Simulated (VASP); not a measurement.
# BeAu (P2_13) in VASP: relaxation of cell and atoms with LDA

Aim: the relaxation of cell and atoms of BeAu with LDA.

Everything below comes from runs of VASP 6.6.1. Logs are shortened: lines on timing, memory, paths and dates and some standing lists are left out, and cuts for length are marked.

**1. The cell of the first run**

Symmetry: P2_13, No. 198, cubic system. The conventional cell has a = 4.687 Å, b = 4.687 Å, c = 4.687 Å, α = 90.00°, β = 90.00°, γ = 90.00°. Within 3.3 Å of Be (site symmetry 3) lie 7 Au at 2.49 to 2.52 Å and 6 Be at 2.90 Å. Within 3.3 Å of Au (site symmetry 3) lie 7 Be at 2.49 to 2.52 Å and 6 Au at 2.89 Å.

**2. Relaxation of cell and atoms, LDA, non-collinear spin, zero start, spin-orbit coupling**

Contents of INCAR:

```
SYSTEM = BeAu
PREC = Accurate
ENCUT = 600
EDIFF = 1E-7
ISMEAR = 0
SIGMA = 0.1
LREAL = .FALSE.
LASPH = .TRUE.
NELM = 150
ALGO = Normal
ISIF = 3
LWAVE = .FALSE.
LCHARG = .FALSE.
MAGMOM = 0 0 0 0 0 0 0 0 0 0 0 0 0 0 0 0 0 0 0 0 0 0 0 0
LORBIT = 11
LSORBIT = .TRUE.
GGA_COMPAT = .FALSE.
LORBMOM = .TRUE.
LMAXMIX = 4
IBRION = 2
NSW = 80
EDIFFG = -0.005
KPAR = 4
```

Contents of KPOINTS:

```
Automatic mesh
0
G
  6 6 6
  0 0 0
```

Contents of POSCAR:

```
BeAu
1.0
    4.6869905800      0.0000000000      0.0000000000
    0.0000000000      4.6869905800      0.0000000000
    0.0000000000      0.0000000000      4.6869905800
Be Au
4 4
Direct
    0.1539478900      0.3460521100      0.6539478900
    0.3460521100      0.6539478900      0.1539478900
    0.6539478900      0.1539478900      0.3460521100
    0.8460521100      0.8460521100      0.8460521100
    0.8470658300      0.6529341700      0.3470658300
    0.6529341700      0.3470658300      0.8470658300
    0.3470658300      0.8470658300      0.6529341700
    0.1529341700      0.1529341700      0.1529341700
```

Potentials or basis: VASP PAW LDA potentials, release 64 (Be, Au).

Started as:

```sh
$ cat potpaw_LDA.64/Be/POTCAR potpaw_LDA.64/Au/POTCAR > POTCAR
$ mpirun -np 4 vasp_ncl > vasp.out
```

OUTCAR:

```text
SYSTEM = BeAu
   PREC = Accurate
   ENCUT = 600
   EDIFF = 1E-7
   ISMEAR = 0
   LREAL = .FALSE.
   LASPH = .TRUE.
   NELM = 150
   ISIF = 3
   LORBIT = 11
   LSORBIT = .TRUE.
   IBRION = 2
   NSW = 80
   EDIFFG = -0.005

 ion  position               nearest neighbor table
   1  0.154  0.346  0.654-   5 2.49   6 2.51   7 2.51   8 2.51   7 2.52   8 2.52   6 2.52
   2  0.346  0.654  0.154-   6 2.49   5 2.51   7 2.51   8 2.51   5 2.52   7 2.52   8 2.52
   3  0.654  0.154  0.346-   7 2.49   6 2.51   5 2.51   8 2.51   6 2.52   5 2.52   8 2.52
   4  0.846  0.846  0.846-   8 2.49   6 2.51   7 2.51   5 2.51   6 2.52   5 2.52   7 2.52
   5  0.847  0.653  0.347-   1 2.49   2 2.51   3 2.51   4 2.51   3 2.52   4 2.52   2 2.52   6 2.89
                             6 2.89   7 2.89   7 2.89   8 2.89   8 2.89
   6  0.653  0.347  0.847-   2 2.49   1 2.51   3 2.51   4 2.51   1 2.52   3 2.52   4 2.52   5 2.89
                             5 2.89   8 2.89   8 2.89   7 2.89   7 2.89
   7  0.347  0.847  0.653-   3 2.49   2 2.51   1 2.51   4 2.51   2 2.52   1 2.52   4 2.52   8 2.89
                             5 2.89   8 2.89   5 2.89   6 2.89   6 2.89
   8  0.153  0.153  0.153-   4 2.49   2 2.51   3 2.51   1 2.51   2 2.52   1 2.52   3 2.52   6 2.89
                             7 2.89   7 2.89   6 2.89   5 2.89   5 2.89

  LATTYP: Found a simple cubic cell.
 ALAT       =     4.6869905800

  Lattice vectors:

 A1 = (   4.6869905800,   0.0000000000,   0.0000000000)
 A2 = (   0.0000000000,   4.6869905800,   0.0000000000)
 A3 = (   0.0000000000,   0.0000000000,   4.6869905800)

Analysis of symmetry for initial positions (statically):
=====================================================================
 Subroutine PRICEL returns:
 Original cell was already a primitive cell.

 Routine SETGRP: Setting up the symmetry group for a
 simple cubic supercell.

 Subroutine GETGRP returns: Found 12 space group operations
 (whereof  3 operations were pure point group operations)
 out of a pool of 48 trial point group operations.

The static configuration has the point symmetry C_3 .
 The point group associated with its full space group is T   .

Analysis of symmetry for dynamics (positions and initial velocities):
=====================================================================
 Subroutine PRICEL returns:
 Original cell was already a primitive cell.

 Routine SETGRP: Setting up the symmetry group for a
 simple cubic supercell.

 Subroutine GETGRP returns: Found 12 space group operations
 (whereof  3 operations were pure point group operations)
 out of a pool of 48 trial point group operations.

The dynamic configuration has the point symmetry C_3 .
 The point group associated with its full space group is T   .

Analysis of structural, dynamic, and magnetic symmetry:
=====================================================================
 Subroutine PRICEL returns:
 Original cell was already a primitive cell.

 Routine SETGRP: Setting up the symmetry group for a
 simple cubic supercell.

 Subroutine GETGRP returns: Found 12 space group operations
 (whereof  3 operations were pure point group operations)
 out of a pool of 48 trial point group operations.

The overall configuration has the point symmetry C_3 .
 The point group associated with its full space group is T   .

 Subroutine INISYM returns: Found 12 space group operations
 (whereof  3 operations are pure point group operations),
 and found     1 'primitive' translations

----------------------------------------------------------------------------------------

                                     Primitive cell

  volume of cell :     102.9632

  direct lattice vectors                    reciprocal lattice vectors
     4.686990580  0.000000000  0.000000000     0.213356520  0.000000000  0.000000000
     0.000000000  4.686990580  0.000000000     0.000000000  0.213356520  0.000000000
     0.000000000  0.000000000  4.686990580     0.000000000  0.000000000  0.213356520

  length of vectors
     4.686990580  4.686990580  4.686990580     0.213356520  0.213356520  0.213356520

  position of ions in fractional coordinates (direct lattice)
     0.153947890  0.346052110  0.653947890
     0.346052110  0.653947890  0.153947890
     0.653947890  0.153947890  0.346052110
     0.846052110  0.846052110  0.846052110
     0.847065830  0.652934170  0.347065830
     0.652934170  0.347065830  0.847065830
     0.347065830  0.847065830  0.652934170
     0.152934170  0.152934170  0.152934170
[... 464 lines left out ...]
  free energy    TOTEN  =       -37.57843410 eV

  energy without entropy =      -37.56833705  energy(sigma->0) =      -37.57338558

 E-fermi :   9.3438     XC(G=0): -12.2730

 val. band max:        9.3402464571   @ k =   0.1667   0.1667   0.0000
 cond. band min:       9.3885856939   @ k =  -0.1667  -0.1667  -0.1667
 fundamental gap:      0.0483392367
 Fermi energy:         9.3438340672

 k-point     1 :       0.0000    0.0000    0.0000
  band No.  band energies     occupation
      1      -1.7523      1.00000
      2      -1.7523      1.00000
      3       1.5443      1.00000
      4       1.5443      1.00000
      5       1.5443      1.00000
      6       1.5443      1.00000
[... 1549 lines left out ...]
     61      15.1226      0.00000
     62      15.2935      0.00000

 [... further k-points ...]

------------------------ aborting loop because EDIFF is reached ----------------------------------------

  FORCE on cell =-STRESS in cart. coord.  units (eV):
  Direction    XX          YY          ZZ          XY          YZ          ZX
  --------------------------------------------------------------------------------------
  -------------------------------------------------------------------------------------
  Total       -0.0063060     -0.0063060     -0.0063060      0.0000000     -0.0000000      0.0000000
  in kB       -0.1025451     -0.1025451     -0.1025451      0.0000000     -0.0000000      0.0000000
  external PRESSURE =      -0.1025451 kB  Pullay stress =       0.0000000 kB
[... 23 lines left out ...]
  FREE ENERGIE OF THE ION-ELECTRON SYSTEM (eV)
  ---------------------------------------------------
  free  energy   TOTEN  =       -37.5784340970 eV

  energy  without entropy=      -37.5683370533  energy(sigma->0) =      -37.57338558

 reached required accuracy - stopping structural energy minimisation

 orbital moment (x)

 # of ion     p       d       tot
 ----------------------------------------
  1         0.000   0.000   0.000
  2        -0.000   0.000  -0.000
  3         0.000   0.000   0.000
  4        -0.000   0.000  -0.000
  5         0.000   0.000   0.000
  6        -0.000  -0.000  -0.000
  7         0.000   0.000   0.000
  8        -0.000  -0.000  -0.000
 ----------------------------------------
            0.000  -0.000  -0.000

 orbital moment (y)

 # of ion     p       d       tot
 ----------------------------------------
  1        -0.000   0.000  -0.000
  2         0.000   0.000   0.000
  3         0.000   0.000   0.000
  4        -0.000   0.000  -0.000
  5        -0.000  -0.000  -0.000
  6         0.000   0.000   0.000
  7         0.000   0.000   0.000
  8        -0.000  -0.000  -0.000
 ----------------------------------------
            0.000  -0.000  -0.000

 orbital moment (z)

 # of ion     p       d       tot
 ----------------------------------------
  1         0.000   0.000   0.000
  2         0.000   0.000   0.000
  3        -0.000   0.000  -0.000
  4        -0.000   0.000  -0.000
  5         0.000   0.000   0.000
  6         0.000   0.000   0.000
  7        -0.000  -0.000  -0.000
  8        -0.000  -0.000  -0.000
 ----------------------------------------
           -0.000  -0.000  -0.000

 Spin-Orbit-Coupling matrix elements

 Ion:    1  E_soc:     -0.0000050
 l=   1
     0.0000000    -0.0000008    -0.0000008
    -0.0000008     0.0000000    -0.0000008
    -0.0000008    -0.0000008     0.0000000
 l=   2
     0.0000000     0.0000000     0.0000000     0.0000000     0.0000000
     0.0000000     0.0000000     0.0000000     0.0000000     0.0000000
     0.0000000     0.0000000     0.0000000     0.0000000     0.0000000
     0.0000000     0.0000000     0.0000000     0.0000000     0.0000000
     0.0000000     0.0000000     0.0000000     0.0000000     0.0000000
 l=   3
     0.0000000     0.0000000     0.0000000     0.0000000     0.0000000     0.0000000     0.0000000
     0.0000000     0.0000000     0.0000000     0.0000000     0.0000000     0.0000000     0.0000000
     0.0000000     0.0000000     0.0000000     0.0000000     0.0000000     0.0000000     0.0000000
     0.0000000     0.0000000     0.0000000     0.0000000     0.0000000     0.0000000     0.0000000
[... 129 lines left out ...]
 l=   2
     0.0000000    -0.0136072     0.0000000    -0.0136072    -0.0545172
    -0.0136072     0.0000000    -0.0409668    -0.0136072    -0.0135505
     0.0000000    -0.0409668     0.0000000    -0.0408091     0.0000000
    -0.0136072    -0.0136072    -0.0408091     0.0000000    -0.0137082
    -0.0545172    -0.0135505     0.0000000    -0.0137082     0.0000000
 l=   3
     0.0000000     0.0000000     0.0000000     0.0000000     0.0000000     0.0000000     0.0000000
     0.0000000     0.0000000     0.0000000     0.0000000     0.0000000     0.0000000     0.0000000
     0.0000000     0.0000000     0.0000000     0.0000000     0.0000000     0.0000000     0.0000000
     0.0000000     0.0000000     0.0000000     0.0000000     0.0000000     0.0000000     0.0000000
     0.0000000     0.0000000     0.0000000     0.0000000     0.0000000     0.0000000     0.0000000
     0.0000000     0.0000000     0.0000000     0.0000000     0.0000000     0.0000000     0.0000000
     0.0000000     0.0000000     0.0000000     0.0000000     0.0000000     0.0000000     0.0000000

 total charge

# of ion       s       p       d       tot
------------------------------------------
    1        0.366   0.568   0.000   0.934
    2        0.366   0.568   0.000   0.934
    3        0.366   0.568   0.000   0.934
    4        0.366   0.568   0.000   0.934
    5        0.663   0.612   8.631   9.906
    6        0.663   0.612   8.631   9.906
    7        0.663   0.612   8.631   9.906
    8        0.663   0.612   8.631   9.906
--------------------------------------------------
tot          4.119   4.720  34.522  43.362

 magnetization (x)

# of ion       s       p       d       tot
------------------------------------------
    1       -0.000   0.000   0.000  -0.000
    2        0.000  -0.000   0.000   0.000
    3       -0.000   0.000   0.000  -0.000
    4        0.000  -0.000   0.000   0.000
    5       -0.000  -0.000   0.000  -0.000
    6        0.000   0.000  -0.000   0.000
    7       -0.000  -0.000   0.000  -0.000
    8        0.000   0.000  -0.000   0.000
--------------------------------------------------
tot         -0.000  -0.000   0.000   0.000

 magnetization (y)

# of ion       s       p       d       tot
------------------------------------------
    1        0.000  -0.000   0.000   0.000
    2       -0.000   0.000   0.000  -0.000
    3       -0.000   0.000   0.000  -0.000
    4        0.000  -0.000   0.000   0.000
    5        0.000   0.000  -0.000   0.000
    6       -0.000  -0.000   0.000  -0.000
    7       -0.000  -0.000   0.000  -0.000
    8        0.000   0.000  -0.000   0.000
--------------------------------------------------
tot          0.000  -0.000   0.000   0.000

 magnetization (z)

# of ion       s       p       d       tot
------------------------------------------
    1       -0.000   0.000   0.000  -0.000
    2       -0.000   0.000   0.000  -0.000
    3        0.000  -0.000   0.000   0.000
    4        0.000  -0.000   0.000   0.000
    5       -0.000  -0.000   0.000  -0.000
    6       -0.000  -0.000   0.000  -0.000
    7        0.000   0.000  -0.000   0.000
    8        0.000   0.000  -0.000   0.000
--------------------------------------------------
tot         -0.000  -0.000  -0.000  -0.000
```

It took 6.9 min on 4 MPI ranks of Intel Xeon 6975P-C (Granite Rapids), shared host; peak memory 0.64 GiB.

Results:

| Property | Result |
| --- | --- |
| Free energy | -37.5784 eV |
| Relaxed volume | 12.32 Å³/atom |
| Relaxed cell | a = 4.619 Å, b = 4.619 Å, c = 4.619 Å, α = 90.00°, β = 90.00°, γ = 90.00° |
| Space group after relaxing (to 0.05 Å) | P2_13 (No. 198) |
| Energy gained by relaxing | 12.9 meV/atom |
| Ionic steps | 8 |
| Pressure after relaxing | 0.0 GPa |
| Net moment | 0.00 μB per cell |
| Valence electrons inside the program's atomic spheres | Be 0.93; Au 9.91 |

Step by step:
| step | energy change (eV) | largest force (eV/Å) | pressure (GPa) | volume (Å³) |
| --- | --- | --- | --- | --- |
| 1 | 0.0000 | 0.0243 | -7.14 | 102.96 |
| 2 | -0.0109 | 0.0514 | 7.94 | 94.66 |
| 3 | -0.1032 | 0.0117 | -0.05 | 98.55 |
| 4 | -0.1032 | 0.0115 | 0.11 | 98.47 |
| 5 | -0.1032 | 0.0085 | -0.09 | 98.57 |
| 6 | -0.1032 | 0.0091 | -0.05 | 98.55 |
| 7 | -0.1033 | 0.0057 | -0.03 | 98.54 |
| 8 | -0.1033 | 0.0018 | -0.01 | 98.53 |

Final structure:
```
Be Au
1.0
     4.61868    0.00000    0.00000
     0.00000    4.61868    0.00000
     0.00000    0.00000    4.61868
Be Au
4 4
Direct
  0.15427 0.34573 0.65427
  0.34573 0.65427 0.15427
  0.65427 0.15427 0.34573
  0.84573 0.84573 0.84573
  0.84693 0.65307 0.34693
  0.65307 0.34693 0.84693
  0.34693 0.84693 0.65307
  0.15307 0.15307 0.15307
```

Moments on the atoms (μB; x, y, z):
```
Be  0.00 0.00 0.00
Be  0.00 0.00 0.00
Be  0.00 0.00 0.00
Be  0.00 0.00 0.00
Au  0.00 0.00 0.00
Au  0.00 0.00 0.00
Au  0.00 0.00 0.00
Au  0.00 0.00 0.00
```
